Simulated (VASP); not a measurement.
# As (grey arsenic) with r2SCAN: from relaxation to properties, part 3 of 4

Wanted: the relaxed cell of As (grey arsenic) and its properties. The start is a cell from a database of measured crystal structures.

VASP 6.6.1; r2SCAN; plane waves and PAW (As).

So far. Step 4 (Single point with fields (r2SCAN)): In this run the pressure is 0.00 GPa, small enough to go on. Step 5 (Band structure (r2SCAN)): There is no gap at this level.

The database entry behind the starting cell differs from later determinations by our own check (old inner coordinate), so it need not match the best structure at ambient conditions.

## Step 6: Total and projected DOS (r2SCAN)

Here the states are counted by energy and projected on the atoms. The mesh is finer than in the run before.

Contents of INCAR:

```
SYSTEM = As
PREC = Accurate
ENCUT = 400
EDIFF = 1E-06
NELM = 100
ISMEAR = -5
SIGMA = 0.05
LREAL = .FALSE.
ALGO = Normal
METAGGA = R2SCAN
LASPH = .TRUE.
NBANDS = 17
LORBIT = 11
LWAVE = .FALSE.
LCHARG = .FALSE.
KPAR = 2
NEDOS = 2001
```

Contents of POSCAR:

```
As
1.0
    1.8742780113      1.0821149143      3.7510642416
   -1.8742780113      1.0821149143      3.7510642416
    0.0000000000     -2.1642298287      3.7510642416
As
2
Direct
    0.7761951956      0.7761951956      0.7761951956
    0.2238048044      0.2238048044      0.2238048044
```

Contents of KPOINTS:

```
Automatic mesh
0
Gamma
13 13 13
0 0 0
```

PAW data sets: As (PBE family, release 64).

The run is started by

```bash
$ mpirun -np 2 vasp_std
```

The log of the run:

```text
[... set-up lines as in an earlier step ...]
 entering main loop
       N       E                     dE             d eps       ncg     rms          rms(c)
DAV:   1     0.304601206841E+01    0.30460E+01   -0.34813E+03  7854   0.408E+02
DAV:   2    -0.297222641219E+02   -0.32768E+02   -0.31302E+02 10603   0.872E+01
DAV:   3    -0.310222646327E+02   -0.13000E+01   -0.12960E+01  9341   0.166E+01
DAV:   4    -0.310268297659E+02   -0.45651E-02   -0.45696E-02 10089   0.114E+00
DAV:   5    -0.310268397018E+02   -0.99359E-05   -0.99424E-05  9519   0.553E-02    0.356E+00
DAV:   6    -0.293758380068E+02    0.16510E+01   -0.21197E-01  8883   0.246E+00    0.234E+00
DAV:   7    -0.293892692415E+02   -0.13431E-01   -0.37319E-02  9127   0.100E+00    0.433E-01
DAV:   8    -0.293881316889E+02    0.11376E-02   -0.20408E-03  9474   0.225E-01    0.692E-02
DAV:   9    -0.293881437513E+02   -0.12062E-04   -0.21782E-04  9744   0.678E-02    0.183E-02
DAV:  10    -0.293881461774E+02   -0.24261E-05   -0.14929E-05  9488   0.183E-02    0.115E-02
DAV:  11    -0.293881516265E+02   -0.54492E-05   -0.48047E-06  9047   0.126E-02    0.108E-03
DAV:  12    -0.293881522793E+02   -0.65275E-06   -0.34170E-07  4680   0.283E-03
   1 F= -.29388152E+02 E0= -.29388152E+02  d E =0.000000E+00
 -----------------------------------------------------------------------------
|                                                                             |
|           W    W    AA    RRRRR   N    N  II  N    N   GGGG   !!!           |
|           W    W   A  A   R    R  NN   N  II  NN   N  G    G  !!!           |
|           W    W  A    A  R    R  N N  N  II  N N  N  G       !!!           |
|           W WW W  AAAAAA  RRRRR   N  N N  II  N  N N  G  GGG   !            |
|           WW  WW  A    A  R   R   N   NN  II  N   NN  G    G                |
|           W    W  A    A  R    R  N    N  II  N    N   GGGG   !!!           |
|                                                                             |
|     Tetrahedron method does not include variations of the Fermi             |
|     occupations, so forces and stress will be inaccurate. We suggest        |
|     using a different smearing scheme ISMEAR = 1 or 2 for metals in         |
|     relaxations.                                                            |
|                                                                             |
 -----------------------------------------------------------------------------
```

The job ended after 3.6 min (2 MPI ranks of AMD EPYC 7R43, shared host; peak memory 0.38 GiB; 7.2 min of CPU time).

Parts of OUTCAR (step 6):

```text
   k-points           NKPTS =    231   k-points in BZ     NKDIM =    231   number of bands    NBANDS=     17

   NELECT =      10.0000    total number of electrons

 E-fermi :   4.9978

 k-point     1 :       0.0000    0.0000    0.0000
  band No.  band energies     occupation
      1     -10.6970      2.00000
      2      -1.6664      2.00000
      3       1.9594      2.00000
      4       2.7659      2.00000
      5       2.7659      2.00000
      6       6.2887      0.00000
      7       7.5724      0.00000
      8       7.5724      0.00000
      9      12.4912      0.00000
     10      12.4912      0.00000
    ...

  Total        0.0195762      0.0195762      0.0579159      0.0000000     -0.0000000      0.0000000
  in kB        0.6871107      0.6871107      2.0328015      0.0000000     -0.0000000      0.0000000
  external PRESSURE =       1.1356743 kB  Pullay stress =       0.0000000 kB

 POSITION                                       TOTAL-FORCE (eV/Angst)
 -----------------------------------------------------------------------------------
      0.00000     -0.00000      8.73467         0.000000      0.000000     -0.006167
      0.00000     -0.00000      2.51852         0.000000     -0.000000      0.006167
 -----------------------------------------------------------------------------------
    total drift:                               -0.000000     -0.000000      0.000000

  FREE ENERGIE OF THE ION-ELECTRON SYSTEM (eV)
  ---------------------------------------------------
  free  energy   TOTEN  =       -29.3881522793 eV

  energy  without entropy=      -29.3881522793  energy(sigma->0) =      -29.38815228

[... 6 parts as in an earlier step ...]

[... 10 further parts left out ...]
```

With tetrahedra the forces and stress of a metal are not exact derivatives of the energy.

Numbers from this step:

```yaml
irreducible_k_points: 231
free_energy_toten: -29.39 eV
fermi_energy: 4.998 eV
pressure: 0.1136 GPa
dos_at_the_fermi_level: 0.2075 states/eV/cell
```

The density of states has structure finer than the step of the table below, so its rows give means over 1 eV, whole bins alone (the curve runs from -12.0 to 7.95 eV). Peaks (eV: height): total -6.1: 1.24, -3.4: 1.67, 2.1: 2.06, 6.7: 1.32; As p -3.4: 0.748, -2.4: 0.597, 2.1: 0.848, 3.6: 0.654; As s -10.1: 0.614, 1.2: 0.130; As d -3.4: 0.024, 2.1: 0.0985, 7.0: 0.165.

States under -12.0 eV and over 8.0 eV are left out. Table of density of states by energy, zero at the Fermi level; means over each step; values in states/eV/cell:

```csv
energy (eV),total,As p,As s,As d
-11,0.722,0.0464,0.420,0.00445
-10,0.748,0.0442,0.440,0.00449
-9,0.317,0.0202,0.195,0.00161
-8,0.139,0.00872,0.0907,4.9e-4
-7,0.0372,0.00187,0.0262,0
-6,0.761,0.285,0.0210,0.00503
-5,0.966,0.388,0.0276,0.0105
-4,1.53,0.665,0.0471,0.0200
-3,1.35,0.611,0.0552,0.0200
-2,0.880,0.398,0.0555,0.0122
-1,0.427,0.188,0.0406,0.00606
0,0.228,0.0808,0.0280,0.00681
1,1.25,0.454,0.100,0.0472
2,1.69,0.676,0.0759,0.0807
3,1.27,0.591,0.0339,0.0580
4,1.04,0.504,0.0260,0.0504
5,0.491,0.248,0.0129,0.0245
6,1.07,0.270,0.0122,0.119
7,1.05,0.172,0.0150,0.145
```

The finer mesh and the other smearing move the Fermi level by +0.11 eV from the 9×9×9 run, one measure of the sampling error in the zero of the bands above. Of the states within 0.3 eV of the Fermi level, the largest shares in the PAW spheres are As p 35 % and As s 13 %. The rest lies in smaller channels or between the spheres.

## Step 7: Volume scan with r2SCAN

An equation of state needs energies on both sides of the minimum, all on one mesh and cutoff.

Contents of INCAR:

```
SYSTEM = As
PREC = Accurate
ENCUT = 400
EDIFF = 1E-06
NELM = 100
ISMEAR = 0
SIGMA = 0.05
LREAL = .FALSE.
ALGO = Normal
METAGGA = R2SCAN
LASPH = .TRUE.
NBANDS = 11
LORBIT = 11
LWAVE = .FALSE.
LCHARG = .FALSE.
KPAR = 2
ISIF = 2
```

Contents of POSCAR:

```
As
1.0
    1.8360167037      1.0600247381      3.6744904240
   -1.8360167037      1.0600247381      3.6744904240
    0.0000000000     -2.1200494763      3.6744904240
As
2
Direct
    0.7761951956      0.7761951956      0.7761951956
    0.2238048044      0.2238048044      0.2238048044
```

Contents of KPOINTS:

```
Automatic mesh
0
Gamma
9 9 9
0 0 0
```

The run is started by

```bash
$ mpirun -np 2 vasp_std
```

The log of the run:

```text
[... set-up lines as in an earlier step ...]
 entering main loop
       N       E                     dE             d eps       ncg     rms          rms(c)
DAV:   1     0.390143925278E+01    0.39014E+01   -0.38378E+03  1878   0.638E+02
DAV:   2    -0.295787348279E+02   -0.33480E+02   -0.31977E+02  2576   0.108E+02
DAV:   3    -0.309435603559E+02   -0.13648E+01   -0.13604E+01  2297   0.231E+01
DAV:   4    -0.309499295020E+02   -0.63691E-02   -0.63687E-02  2157   0.182E+00
DAV:   5    -0.309499465305E+02   -0.17029E-04   -0.17029E-04  2250   0.994E-02    0.392E+00
DAV:   6    -0.293417359401E+02    0.16082E+01   -0.24891E-01  2017   0.381E+00    0.258E+00
DAV:   7    -0.293552375297E+02   -0.13502E-01   -0.54952E-02  2059   0.165E+00    0.440E-01
DAV:   8    -0.293538662596E+02    0.13713E-02   -0.26313E-03  2116   0.350E-01    0.829E-02
DAV:   9    -0.293539473705E+02   -0.81111E-04   -0.24826E-04  2201   0.108E-01    0.205E-02
DAV:  10    -0.293539472675E+02    0.10300E-06   -0.13660E-05  2125   0.250E-02    0.130E-02
DAV:  11    -0.293539494621E+02   -0.21946E-05   -0.70231E-06  2047   0.205E-02    0.841E-04
DAV:  12    -0.293539497501E+02   -0.28802E-06   -0.33969E-07  1070   0.423E-03
   1 F= -.29353950E+02 E0= -.29353926E+02  d E =-.466439E-04
```

The job ended after 55 s (2 MPI ranks; peak memory 0.26 GiB).

From OUTCAR (step 7):

```text
   ENCUT  =  400.0 eV  29.40 Ry    5.42 a.u.   6.92  6.92  6.92*2*pi/ulx,y,z

   NELECT =      10.0000    total number of electrons

 E-fermi :   5.6150

 k-point     1 :       0.0000    0.0000    0.0000
  band No.  band energies     occupation
      1     -10.5959      2.00000
      2      -0.7259      2.00000
      3       2.3864      2.00000
      4       3.3200      2.00000
      5       3.3200      2.00000
      6       7.0139      0.00000
      7       8.3576      0.00000
      8       8.3576      0.00000
      9      13.1669      0.00000
     10      13.1669      0.00000
    ...

  Total        1.5325304      1.5325304      1.0213111     -0.0000000     -0.0000000      0.0000000
  in kB       57.2240621     57.2240621     38.1353403     -0.0000000     -0.0000000      0.0000000
  external PRESSURE =      50.8611548 kB  Pullay stress =       0.0000000 kB

 POSITION                                       TOTAL-FORCE (eV/Angst)
 -----------------------------------------------------------------------------------
      0.00000     -0.00000      8.55637         0.000000      0.000000     -0.481250
      0.00000     -0.00000      2.46711         0.000000     -0.000000      0.481250
 -----------------------------------------------------------------------------------
    total drift:                               -0.000000     -0.000000      0.000000

  FREE ENERGIE OF THE ION-ELECTRON SYSTEM (eV)
  ---------------------------------------------------
  free  energy   TOTEN  =       -29.3539497501 eV

  energy  without entropy=      -29.3539031061  energy(sigma->0) =      -29.35392643

[... 3 parts as in an earlier step ...]

[... 13 further parts left out ...]
```

The scan keeps the cell's shape and the fractional positions fixed.

This step gave:

```
bands                : 11
irreducible k-points : 85
free energy (TOTEN)  : -29.35 eV
Fermi energy         : 5.615 eV
pressure             : 5.086 GPa
```

Force by atom:

```csv
atom,x (eV/Å),y (eV/Å),z (eV/Å),size
As1,0.000,0.000,-0.481,0.481
As2,0.000,0.000,0.481,0.481
```

The pressure here is 5.09 GPa.

## Step 8: Volume scan with r2SCAN (run 2)

INCAR is that of step 7.

Contents of POSCAR:

```
As
1.0
    1.8489468248      1.0674899470      3.7003679697
   -1.8489468248      1.0674899470      3.7003679697
    0.0000000000     -2.1349798941      3.7003679697
As
2
Direct
    0.7761951956      0.7761951956      0.7761951956
    0.2238048044      0.2238048044      0.2238048044
```

KPOINTS is that of step 7.

The run is started by

```bash
$ mpirun -np 2 vasp_std
```

The log of the run:

```text
[... set-up lines as in an earlier step ...]
 entering main loop
       N       E                     dE             d eps       ncg     rms          rms(c)
DAV:   1     0.385902664847E+01    0.38590E+01   -0.37882E+03  1870   0.633E+02
DAV:   2    -0.296243603474E+02   -0.33483E+02   -0.32242E+02  2551   0.109E+02
DAV:   3    -0.309824728052E+02   -0.13581E+01   -0.13505E+01  2311   0.229E+01
DAV:   4    -0.309883005633E+02   -0.58278E-02   -0.58272E-02  2150   0.178E+00
DAV:   5    -0.309883171646E+02   -0.16601E-04   -0.16601E-04  2270   0.983E-02    0.379E+00
DAV:   6    -0.293655391595E+02    0.16228E+01   -0.24876E-01  2008   0.380E+00    0.250E+00
DAV:   7    -0.293789392558E+02   -0.13400E-01   -0.51486E-02  2077   0.160E+00    0.444E-01
DAV:   8    -0.293776880883E+02    0.12512E-02   -0.25306E-03  2122   0.344E-01    0.774E-02
DAV:   9    -0.293777607855E+02   -0.72697E-04   -0.26080E-04  2149   0.108E-01    0.194E-02
DAV:  10    -0.293777612103E+02   -0.42485E-06   -0.15203E-05  2149   0.264E-02    0.128E-02
DAV:  11    -0.293777632777E+02   -0.20674E-05   -0.70733E-06  2083   0.206E-02    0.877E-04
DAV:  12    -0.293777636000E+02   -0.32225E-06   -0.35793E-07  1091   0.430E-03
   1 F= -.29377764E+02 E0= -.29377748E+02  d E =-.302629E-04
```

Run time: 53 s. Hardware: 2 MPI ranks; peak memory 0.28 GiB.

OUTCAR, selected parts (step 8):

```text
   ENCUT  =  400.0 eV  29.40 Ry    5.42 a.u.   6.97  6.97  6.97*2*pi/ulx,y,z

   NELECT =      10.0000    total number of electrons

 E-fermi :   5.3544

 k-point     1 :       0.0000    0.0000    0.0000
  band No.  band energies     occupation
      1     -10.6308      2.00000
      2      -1.0521      2.00000
      3       2.2373      2.00000
      4       3.1271      2.00000
      5       3.1271      2.00000
      6       6.7618      0.00000
      7       8.0864      0.00000
      8       8.0864      0.00000
      9      12.9319      0.00000
     10      12.9319      0.00000
    ...

  Total        0.9852455      0.9852455      0.6640947      0.0000000     -0.0000000      0.0000000
  in kB       36.0222348     36.0222348     24.2804220      0.0000000     -0.0000000      0.0000000
  external PRESSURE =      32.1082972 kB  Pullay stress =       0.0000000 kB

 POSITION                                       TOTAL-FORCE (eV/Angst)
 -----------------------------------------------------------------------------------
      0.00000     -0.00000      8.61662         0.000000      0.000000     -0.310116
      0.00000     -0.00000      2.48448         0.000000     -0.000000      0.310116
 -----------------------------------------------------------------------------------
    total drift:                               -0.000000     -0.000000      0.000000

  FREE ENERGIE OF THE ION-ELECTRON SYSTEM (eV)
  ---------------------------------------------------
  free  energy   TOTEN  =       -29.3777636000 eV

  energy  without entropy=      -29.3777333370  energy(sigma->0) =      -29.37774847

[... 3 parts as in an earlier step ...]

[... 13 further parts left out ...]
```

This step gave:

| Property | Result |
| --- | --- |
| free energy (TOTEN) | -29.38 eV |
| Fermi energy | 5.354 eV |
| pressure | 3.211 GPa |

Force by atom:

```csv
atom,x (eV/Å),y (eV/Å),z (eV/Å),size
As1,0.000,0.000,-0.310,0.310
As2,0.000,0.000,0.310,0.310
```

The pressure falls from 5.09 to 3.21 GPa.

The run ends at a pressure of 3.21 GPa, with forces up to 0.31 eV/Å.

## Step 9: Volume scan with r2SCAN (run 3)

INCAR is that of step 8.

Contents of POSCAR:

```
As
1.0
    1.8616985852      1.0748521793      3.7258885552
   -1.8616985852      1.0748521793      3.7258885552
    0.0000000000     -2.1497043586      3.7258885552
As
2
Direct
    0.7761951956      0.7761951956      0.7761951956
    0.2238048044      0.2238048044      0.2238048044
```

KPOINTS is that of step 8.

The run is started by

```bash
$ mpirun -np 2 vasp_std
```

The log of the run:

```text
[... set-up lines as in an earlier step ...]
 entering main loop
       N       E                     dE             d eps       ncg     rms          rms(c)
DAV:   1     0.420792482958E+01    0.42079E+01   -0.37670E+03  1878   0.633E+02
DAV:   2    -0.296496801213E+02   -0.33858E+02   -0.32562E+02  2530   0.108E+02
DAV:   3    -0.310097413766E+02   -0.13601E+01   -0.13563E+01  2294   0.230E+01
DAV:   4    -0.310161526501E+02   -0.64113E-02   -0.64096E-02  2138   0.185E+00
[...]
DAV:  10    -0.293914286426E+02   -0.10179E-05   -0.16813E-05  2131   0.279E-02    0.127E-02
DAV:  11    -0.293914306126E+02   -0.19701E-05   -0.71089E-06  2089   0.207E-02    0.994E-04
DAV:  12    -0.293914309618E+02   -0.34911E-06   -0.36693E-07  1088   0.431E-03
   1 F= -.29391431E+02 E0= -.29391413E+02  d E =-.368117E-04
```

The job ended after 56 s (2 MPI ranks; peak memory 0.27 GiB).

Parts of OUTCAR (step 9):

```text
  Total        0.4728857      0.4728857      0.3290357      0.0000000     -0.0000000      0.0000000
  in kB       16.9366520     16.9366520     11.7845884      0.0000000     -0.0000000      0.0000000
  external PRESSURE =      15.2192974 kB  Pullay stress =       0.0000000 kB

 POSITION                                       TOTAL-FORCE (eV/Angst)
 -----------------------------------------------------------------------------------
      0.00000      0.00000      8.67605         0.000000      0.000000     -0.150138
      0.00000      0.00000      2.50162         0.000000     -0.000000      0.150138
 -----------------------------------------------------------------------------------
    total drift:                               -0.000000     -0.000000      0.000000

  FREE ENERGIE OF THE ION-ELECTRON SYSTEM (eV)
  ---------------------------------------------------
  free  energy   TOTEN  =       -29.3914309618 eV

  energy  without entropy=      -29.3913941500  energy(sigma->0) =      -29.39141256

[... 1 part as in an earlier step ...]

[... 2 further parts left out ...]
[key lines of the parts left out:]
E-fermi :   5.1148
```

The pressure falls from 3.21 to 1.52 GPa.

The run ends at a pressure of 1.52 GPa, with forces up to 0.15 eV/Å.

## Step 10: Volume scan with r2SCAN (run 4)

INCAR is that of step 9.

Contents of POSCAR:

```
As
1.0
    1.8742780113      1.0821149143      3.7510642416
   -1.8742780113      1.0821149143      3.7510642416
    0.0000000000     -2.1642298287      3.7510642416
As
2
Direct
    0.7761951956      0.7761951956      0.7761951956
    0.2238048044      0.2238048044      0.2238048044
```

KPOINTS is that of step 9.

The run is started by

```bash
$ mpirun -np 2 vasp_std
```

The log of the run:

```text
[... set-up lines as in an earlier step ...]
 entering main loop
       N       E                     dE             d eps       ncg     rms          rms(c)
[... 12 cycles as in an earlier step ...]
   1 F= -.29395965E+02 E0= -.29395944E+02  d E =-.429457E-04
```

Run time: 55 s. Hardware: 2 MPI ranks; peak memory 0.27 GiB.

Parts of OUTCAR (step 10):

```text
[... 6 parts as in an earlier step ...]

[... 1 further part left out ...]
[key lines of the parts left out:]
E-fermi :   4.8852
```

The pressure falls from 1.52 to 0.00 GPa.

The run ends at a pressure of 0.00 GPa, with forces up to 0.0012 eV/Å.

## Step 11: Volume scan with r2SCAN (run 5)

INCAR is that of step 10.

Contents of POSCAR:

```
As
1.0
    1.8866908102      1.0892814471      3.7759064506
   -1.8866908102      1.0892814471      3.7759064506
    0.0000000000     -2.1785628943      3.7759064506
As
2
Direct
    0.7761951956      0.7761951956      0.7761951956
    0.2238048044      0.2238048044      0.2238048044
```

KPOINTS is that of step 10.

The run is started by

```bash
$ mpirun -np 2 vasp_std
```

The log of the run:

```text
[... set-up lines as in an earlier step ...]
 entering main loop
       N       E                     dE             d eps       ncg     rms          rms(c)
DAV:   1     0.394181973112E+01    0.39418E+01   -0.37845E+03  1878   0.631E+02
DAV:   2    -0.296965394677E+02   -0.33638E+02   -0.32040E+02  2617   0.108E+02
DAV:   3    -0.310377577958E+02   -0.13412E+01   -0.13380E+01  2334   0.229E+01
DAV:   4    -0.310442492068E+02   -0.64914E-02   -0.64908E-02  2135   0.183E+00
[...]
DAV:  10    -0.293922646170E+02   -0.21478E-05   -0.20902E-05  2122   0.311E-02    0.122E-02
DAV:  11    -0.293922664823E+02   -0.18653E-05   -0.70558E-06  2127   0.207E-02    0.137E-03
DAV:  12    -0.293922668475E+02   -0.36518E-06   -0.36706E-07  1100   0.427E-03
   1 F= -.29392267E+02 E0= -.29392243E+02  d E =-.472881E-04
```

Wall time 56 s (2 MPI ranks); peak memory 0.26 GiB; 1.8 min of CPU time.

OUTCAR, selected parts (step 11):

```text
  Total       -0.4564091     -0.4564091     -0.2791595      0.0000000      0.0000000      0.0000000
  in kB      -15.7054911    -15.7054911     -9.6061563      0.0000000      0.0000000      0.0000000
  external PRESSURE =     -13.6723795 kB  Pullay stress =       0.0000000 kB

 POSITION                                       TOTAL-FORCE (eV/Angst)
 -----------------------------------------------------------------------------------
      0.00000     -0.00000      8.79252         0.000000     -0.000000      0.137645
      0.00000     -0.00000      2.53520         0.000000      0.000000     -0.137645
 -----------------------------------------------------------------------------------
    total drift:                               -0.000000     -0.000000      0.000000

  FREE ENERGIE OF THE ION-ELECTRON SYSTEM (eV)
  ---------------------------------------------------
  free  energy   TOTEN  =       -29.3922668475 eV

  energy  without entropy=      -29.3922195594  energy(sigma->0) =      -29.39224320

[... 1 part as in an earlier step ...]

[... 2 further parts left out ...]
[key lines of the parts left out:]
E-fermi :   4.6647
```

The pressure falls from 0.00 to -1.37 GPa.

The run ends at a pressure of -1.37 GPa, with forces up to 0.14 eV/Å.

[end of part 3 of 4]

[Lines on the potential files, build, host, timing and source positions are cut from VASP's logs without a mark.]

[Logs are printed without paths, hosts, clocks, repeated set-up lines and the standing remarks that a program may print on its own settings, such as how far it seeks lower states.]

[Hosts, paths, dates, database ids (printed as entryN), source tags and the programs' standing remarks are cut or masked in the printed files.]

[A measured line is paired with the nearest computed mode of its activity, which favours agreement.]

[In band tables of VASP the shares of atoms and orbitals are scaled to a sum of 1 inside the atoms' spheres.]
